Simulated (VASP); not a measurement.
# Hf6TiO16 (a cell with a defect) in VASP: a series of runs

Hf6TiO16 (a cell with a defect) is run at these levels: PBE; tasks: single point.

Program: VASP 6.6.1. These are calculated values, not measurements. Logs are shortened: lines on timing, memory, paths and dates and some standing lists are left out, and cuts for length are marked.

## 1. The cell of the first run

The cell holds a defect, 23 atoms: a = 7.471 Å, b = 6.784 Å, c = 7.336 Å, α = 63.75°, β = 65.72°, γ = 61.72°.

## 2. Single point, PBE

INCAR reads:

```
SYSTEM = Hf6TiO16
PREC = Accurate ; ENCUT = 520
EDIFF = 1E-6 ; ISMEAR = -1
SIGMA = 0.01 ; LREAL = .False.
LASPH = .True. ; NELM = 120
ALGO = Normal ; ISIF = 2
LWAVE = .False. ; LCHARG = .True.
GGA = PE ; LELF = .True.
LVHAR = .True. ; NELECT = 172.0
NBANDS = 101 ; GGA_COMPAT = .False.
```

KPOINTS reads:

```
Automatic mesh
0
Gamma
  2 2 2
  0.5 0.5 0.5
```

POSCAR reads:

```
Hf6TiO16
1.0
   -0.8929106200      5.2124939800      5.2775973300
    4.2687115500      0.0000000000      5.2725637200
    5.1616221700      5.2124939800     -0.0050336100
Hf Ti O
6 1 16
Direct
    0.4509558900      0.2587129400      0.0258398300
    0.9194429700      0.7815424300      0.5075443100
    0.0248988600      0.7746658700      0.9325339600
    0.0607575800      0.2388132900      0.4845923700
    0.5565435900      0.7293970000      0.9739075300
    0.9888402600      0.2237928300      0.0521168200
    0.4731588200      0.3111270400      0.4813940900
    0.0930647400      0.8706541000      0.6105336600
    0.6829597900      0.3325002800      0.0286030600
    0.1018822500      0.4159529400      0.1320344600
    0.6125111700      0.9412045100      0.6462163300
    0.3474143500      0.6472159000      0.9329743200
    0.8710129100      0.1645680400      0.3734254000
    0.3907929400      0.1462869100      0.3502270900
    0.9032640700      0.5836537400      0.8611490600
    0.3052431400      0.0126367400      0.0658154000
    0.8229611100      0.5216662700      0.5365643200
    0.0752318300      0.1099590400      0.7967854000
    0.5522928600      0.5594774100      0.2839849200
    0.1897826100      0.4838309900      0.4802496800
    0.6989399200      0.9537378400      0.9745069800
    0.4302968000      0.3532532900      0.7215646300
    0.9575976100      0.8768897600      0.1905963800
```

Potentials or basis: VASP PAW PBE potentials, release 64 (Hf_pv, Ti_sv, O).

Launch:

```bash
> cat potpaw_PBE.64/Hf_pv/POTCAR potpaw_PBE.64/Ti_sv/POTCAR potpaw_PBE.64/O/POTCAR > POTCAR
> mpirun -np 1 vasp_std > vasp.out
```

OUTCAR:

```text
SYSTEM = Hf6TiO16
   PREC = Accurate
   ENCUT = 520
   EDIFF = 1E-6
   ISMEAR = -1
   LREAL = .False.
   LASPH = .True.
   NELM = 120
   ISIF = 2
   GGA = PE
   NELECT = 172.0

 ion  position               nearest neighbor table
   1  0.451  0.259  0.026-   9 2.03  14 2.07  21 2.08  22 2.08  12 2.22  10 2.23  16 2.25   4 3.43
                             5 3.46   3 3.46   5 3.47   6 3.49
   2  0.919  0.782  0.508-  11 2.04  23 2.05  20 2.09  17 2.10   8 2.14  13 2.23  15 2.32   5 3.38
                             4 3.38   6 3.41   3 3.49   4 3.64
   3  0.025  0.775  0.933-   8 2.06  23 2.09  21 2.10  12 2.14  10 2.15  18 2.19  15 2.21   6 3.39
                             4 3.42   1 3.46   2 3.49   5 3.53   6 3.56
   4  0.061  0.239  0.485-  17 1.96  18 2.09  14 2.13   8 2.17  13 2.22  20 2.27  10 2.27   7 3.33
                             2 3.38   3 3.42   1 3.43   6 3.48   2 3.64
   5  0.557  0.729  0.974-  19 2.04  12 2.05  16 2.09  11 2.17  15 2.22  21 2.23   9 2.29   2 3.38
                             6 3.44   1 3.46   1 3.47   3 3.53
   6  0.989  0.224  0.052-  13 2.07  18 2.08   9 2.10  16 2.12  15 2.14  23 2.20  10 2.21   3 3.39
                             2 3.41   5 3.44   4 3.48   1 3.49   3 3.56
   7  0.473  0.311  0.481-  22 1.78  19 1.83  20 1.87  14 2.16  11 2.17   4 3.33
   8  0.093  0.871  0.611-   3 2.06   2 2.14   4 2.17
   9  0.683  0.333  0.029-   1 2.03   6 2.10   5 2.29
  10  0.102  0.416  0.132-   3 2.15   6 2.21   1 2.23   4 2.27
  11  0.613  0.941  0.646-   2 2.04   5 2.17   7 2.17
  12  0.347  0.647  0.933-   5 2.05   3 2.14   1 2.22
  13  0.871  0.165  0.373-   6 2.07   4 2.22   2 2.23
  14  0.391  0.146  0.350-   1 2.07   4 2.13   7 2.16
  15  0.903  0.584  0.861-   6 2.14   3 2.21   5 2.22   2 2.32
  16  0.305  0.013  0.066-   5 2.09   6 2.12   1 2.25
  17  0.823  0.522  0.537-   4 1.96   2 2.10
  18  0.075  0.110  0.797-   6 2.08   4 2.09   3 2.19
  19  0.552  0.559  0.284-   7 1.83   5 2.04
  20  0.190  0.484  0.480-   7 1.87   2 2.09   4 2.27
  21  0.699  0.954  0.975-   1 2.08   3 2.10   5 2.23
  22  0.430  0.353  0.722-   7 1.78   1 2.08
  23  0.958  0.877  0.191-   2 2.05   3 2.09   6 2.20

  LATTYP: Found a base centered monoclinic cell.
 ALAT       =    10.3232492488
 B/A-ratio  =     1.0098552993
 C/A-ratio  =     0.6571515129
 COS(beta)  =    -0.6284796796

  Lattice vectors:

 A1 = (  -5.1616221700,   5.2124939800,   0.0050336100)
 A2 = (  -5.1616221700,  -5.2124939800,   0.0050336100)
 A3 = (   4.2687115500,   0.0000000000,   5.2725637200)

Analysis of symmetry for initial positions (statically):
=====================================================================
 Subroutine PRICEL returns:
 Original cell was already a primitive cell.

[... 154 lines left out ...]
   POTIM  = 0.5000    time-step for ionic-motion
   TEBEG  =    0.0;   TEEND  =   0.0 temperature during run
   PSTRESS=    0.0 pullay stress
   NELECT =     172.0000    total number of electrons
   NUPDOWN=      -1.0000    fix difference up-down
   EMIN   =  10.00;   EMAX   =-10.00  energy-range for DOS
   EFERMI =   0.00;   METHOD = LEGACY
   ISMEAR =    -1;   SIGMA  =   0.01  broadening in eV -4-tet -1-fermi 0-gaus
   EFERMI_NEDOS =   21; number of points for ismear=-14 and -15
   IALGO  =     38    algorithm
   IMIX   =      4    mixing-type and parameters
     AMIX     =   0.40;   BMIX     =  1.00
     AMIX_MAG =   1.60;   BMIX_MAG =  1.00
  volume/ion in A,a.u.               =      12.35        83.31
  Fermi-wavevector in a.u.,A,eV,Ry     =   1.385188  2.617627 26.106138  1.918747
  Thomas-Fermi vector in A             =   2.509622
   LORBIT       =      0    0 simple, 1 ext, 2 COOP (PROOUT), +10 PAW based schemes
   GGA     = PE    functional components
   LHFCALC =     F    Hartree Fock is set to
   AEXX    =    0.0000 exact exchange contribution
   IVDW    =     0    specifies the selected vdW correction
   LEPSILON=     F    determine dielectric tensor
   LRPA    =     F    only Hartree local field effects (RPA)
 non-spin polarized calculation
  energy-cutoff  :      520.00
  volume of cell :      283.94
 maximum number of plane-waves:      7658
   NGX = 27   NGY = 25   NGZ = 27

 number of electron     172.0000009 magnetization

 Free energy of the ion-electron system (eV)
  ---------------------------------------------------
  ext. energy  EPLUGINS =         0.00000000
  ---------------------------------------------------
  free energy    TOTEN  =      -205.42909945 eV

  energy without entropy =     -205.42909945  energy(sigma->0) =     -205.42909945

 E-fermi :   2.7048     XC(G=0): -10.9210

 val. band max:        2.3980368939   @ k =   0.5000   0.2500   0.5000
 cond. band min:       5.6468660332   @ k =   0.2500  -0.2500   0.2500
 fundamental gap:      3.2488291393
 Fermi energy:         2.7047508518

 k-point     1 :       0.2500    0.2500    0.2500
  band No.  band energies     occupation
      1     -53.9695      2.00000
      2     -30.3312      2.00000
      3     -30.2911      2.00000
      4     -30.1979      2.00000
      5     -27.5347      2.00000
      6     -27.4687      2.00000
[... 797 lines left out ...]
     97       7.9446      0.00000
     98       7.9875      0.00000
 [bands above 98 left out]

------------------------ aborting loop because EDIFF is reached ----------------------------------------

  FORCE on cell =-STRESS in cart. coord.  units (eV):
  Direction    XX          YY          ZZ          XY          YZ          ZX
  --------------------------------------------------------------------------------------
  -------------------------------------------------------------------------------------
  Total       31.8566299     29.4366802     25.7120800      0.5598943      0.5352399     -3.4522074
  in kB      179.7562705    166.1013069    145.0846376      3.1592955      3.0201792    -19.4796476
  external PRESSURE =     163.6474050 kB  Pullay stress =       0.0000000 kB

 VOLUME and BASIS-vectors are now :
 -----------------------------------------------------------------------------
  energy-cutoff  :      520.00
  volume of cell :      283.94
      direct lattice vectors                 reciprocal lattice vectors
    -0.892910620  5.212493980  5.277597330    -0.096792351  0.095923372  0.078363895
     4.268711550  0.000000000  5.272563720     0.096977163 -0.095923372  0.111147536
     5.161622170  5.212493980 -0.005033610     0.096792351  0.095923372 -0.078363895

 POSITION                                       TOTAL-FORCE (eV/Angst)
 -----------------------------------------------------------------------------------
      0.83508      2.48529      3.74391        -0.171290     -0.031581      0.118563
      5.13495      7.43816      8.97063        -0.088608     -0.096166     -0.187502
      8.09798      4.99061      4.21119         0.085774      0.003178      0.303261
      3.46646      2.84263      1.57737         0.013185      0.063737      0.178987
      7.64358      7.97747      6.77810        -0.206159      0.089245      0.005641
      0.34137      5.42598      6.39840        -0.190711      0.004715     -0.261986
[... 15 lines left out ...]
      4.84816      6.00407      4.12985         0.205337      0.286481      0.060028
      3.87193      5.98495      9.67631         0.055758      0.113872      0.251585
 -----------------------------------------------------------------------------------
    total drift:                                0.000050      0.000364      0.000682

  FREE ENERGIE OF THE ION-ELECTRON SYSTEM (eV)
  ---------------------------------------------------
  free  energy   TOTEN  =      -205.4290994469 eV

  energy  without entropy=     -205.4290994469  energy(sigma->0) =     -205.42909945
```

OSZICAR:

```text
N       E                     dE             d eps       ncg     rms          rms(c)
DAV:   1     0.151105087954E+04    0.15111E+04   -0.95759E+04  1616   0.173E+03
DAV:   2    -0.965554526410E+02   -0.16076E+04   -0.15499E+04  1944   0.466E+02
[... 11 lines left out ...]
DAV:  14    -0.205429354629E+03   -0.29869E-03   -0.22388E-03  2344   0.296E-01    0.165E-01
DAV:  15    -0.205429111016E+03    0.24361E-03   -0.97850E-04  2312   0.154E-01    0.855E-02
DAV:  16    -0.205429102174E+03    0.88426E-05   -0.27043E-04  2360   0.662E-02    0.616E-02
DAV:  17    -0.205429126445E+03   -0.24271E-04   -0.75920E-05  2480   0.453E-02    0.755E-02
DAV:  18    -0.205429099676E+03    0.26769E-04   -0.69065E-05  2216   0.476E-02    0.194E-02
DAV:  19    -0.205429099447E+03    0.22925E-06   -0.70328E-06  1888   0.973E-03
   1 F= -.20542910E+03 E0= -.20542910E+03  d E =-.777253E-14
```

Wall time 11 min (1 thread of Oxide Virtual Turin-like, shared host); peak memory 0.46 GiB.

What came out:

```
Free energy   : -205.4291 eV
Largest force : 0.365 eV/Å
```

Forces on the atoms (eV/Å):
```
Hf  -0.171 -0.032  0.119
Hf  -0.089 -0.096 -0.188
Hf   0.086  0.003  0.303
Hf   0.013  0.064  0.179
Hf  -0.206  0.089  0.006
Hf  -0.191  0.005 -0.262
Ti  -0.159  0.106  0.254
O    0.018 -0.036  0.002
O   -0.017 -0.128  0.162
O   -0.038 -0.017 -0.045
O    0.070  0.073 -0.269
O    0.090  0.077 -0.223
O   -0.037  0.037 -0.042
O   -0.042 -0.113 -0.019
O    0.089 -0.043  0.000
O    0.035 -0.056  0.123
O   -0.007  0.093  0.158
O    0.088 -0.153 -0.211
O    0.235 -0.278  0.019
O   -0.027 -0.100 -0.209
O   -0.003  0.104 -0.168
O    0.205  0.286  0.060
O    0.056  0.114  0.252
```

Caveat: the k points lie up to 0.55 Å⁻¹ apart; the cell carries a net charge on a neutralising background, which shifts energy and pressure; the cell is charged against a uniform background, so pressure and absolute levels hang on convention; spin-orbit coupling is left out, which moves the levels of the heavy elements.

## 3. Single point, PBE

INCAR reads:

```
PREC     = Accurate       # precision mode
ENCUT    = 520            # plane-wave cutoff, eV
EDIFF    = 1E-6           # SCF threshold, eV
ISMEAR   = -1             # smearing method
SIGMA    = 0.01           # smearing width, eV
LREAL    = False          # projectors in reciprocal space
LASPH    = True           # aspherical terms in the spheres
NELM     = 120            # most SCF steps
ALGO     = Normal         # electronic algorithm
ISIF     = 2              # what is computed and relaxed
LWAVE    = False          # write WAVECAR
LCHARG   = True           # write CHGCAR
GGA      = PE             # functional
LELF     = True           # ELF
LVHAR    = True         
NELECT   = 172.0        
NBANDS   = 101            # bands
GGA_COMPAT= False
```

KPOINTS is that of step 2.

POSCAR reads:

```
Hf6TiO16
1.0
   -0.8929106200      5.2124939800      5.2775973300
    4.2687115500      0.0000000000      5.2725637200
    5.1616221700      5.2124939800     -0.0050336100
Hf Ti O
6 1 16
Direct
    0.4507321600      0.2535540900      0.0375559300
    0.9379089700      0.7831822600      0.5113479700
    0.0187157100      0.7767562100      0.9404233000
    0.0963979600      0.2210935300      0.4873766700
    0.5541689400      0.7423698100      0.9495401000
    0.9820317500      0.2285095000      0.0607939100
    0.5790681000      0.5131586400      0.5162089200
    0.1236308000      0.8452886000      0.6140503300
    0.6647339600      0.3490009300      0.0529804200
    0.1019290600      0.4197992600      0.1356334200
    0.6300382700      0.8939016500      0.6448719700
    0.3467715000      0.6491148100      0.9184572500
    0.8792214300      0.1722853800      0.3920450800
    0.3932103200      0.0821132900      0.3434687000
    0.9102754900      0.5801387900      0.8605092900
    0.2980592300      0.0168717900      0.0503944100
    0.7988525400      0.5042688600      0.5596322300
    0.0603586300      0.1158581900      0.8055254900
    0.5832131300      0.6276693000      0.2521108600
    0.1708152100      0.4877585600      0.4583143600
    0.7049659300      0.9788462000      0.9443920900
    0.4296838000      0.3532598500      0.7260955700
    0.9414658700      0.8885158700      0.1991250500
```

Potentials or basis: VASP PAW PBE potentials, release 64 (Hf_pv, Ti_sv, O).

Launch:

```bash
> cat potpaw_PBE.64/Hf_pv/POTCAR potpaw_PBE.64/Ti_sv/POTCAR potpaw_PBE.64/O/POTCAR > POTCAR
> mpirun -np 1 vasp_std > vasp.out
```

Run time: 12 min. Hardware: 1 thread of Oxide Virtual Turin-like, shared host; peak memory 0.46 GiB.

Results (log left out):

* Free energy: -203.7180 eV
* Largest force: 0.303 eV/Å

Forces in eV/Å, atoms in the order of the input:
```
Hf  -0.105 -0.057  0.153
Hf  -0.118  0.068 -0.270
Hf   0.035 -0.059  0.278
Hf   0.148  0.065  0.197
Hf   0.051  0.010 -0.092
Hf  -0.082 -0.017 -0.193
Ti  -0.068 -0.017  0.060
O    0.010 -0.085  0.063
O   -0.119 -0.101  0.178
O   -0.050  0.014 -0.088
O    0.013  0.095 -0.006
O    0.165  0.154 -0.165
O    0.106  0.039 -0.041
O   -0.011 -0.094 -0.011
O    0.127  0.018  0.086
O   -0.012 -0.009  0.180
O   -0.120  0.179  0.192
O   -0.055 -0.138 -0.251
O    0.006 -0.275 -0.026
O    0.039 -0.114 -0.087
O   -0.006  0.060 -0.195
O    0.073  0.142 -0.201
O   -0.028  0.123  0.237
```

Levels at points of the mesh, in eV from the Fermi level:
```
           k point  band 84  band 85  band 86  band 87  band 88  band 89
(0.25, 0.25, 0.25)    -0.70    -0.51    -0.41     2.58     2.70     3.15
```

Caveat: the k points lie up to 0.55 Å⁻¹ apart; the cell carries a net charge on a neutralising background, which shifts energy and pressure; the cell is charged against a uniform background, so pressure and absolute levels hang on convention; spin-orbit coupling is left out, which moves the levels of the heavy elements.

(Continued in part 2 of 2.)
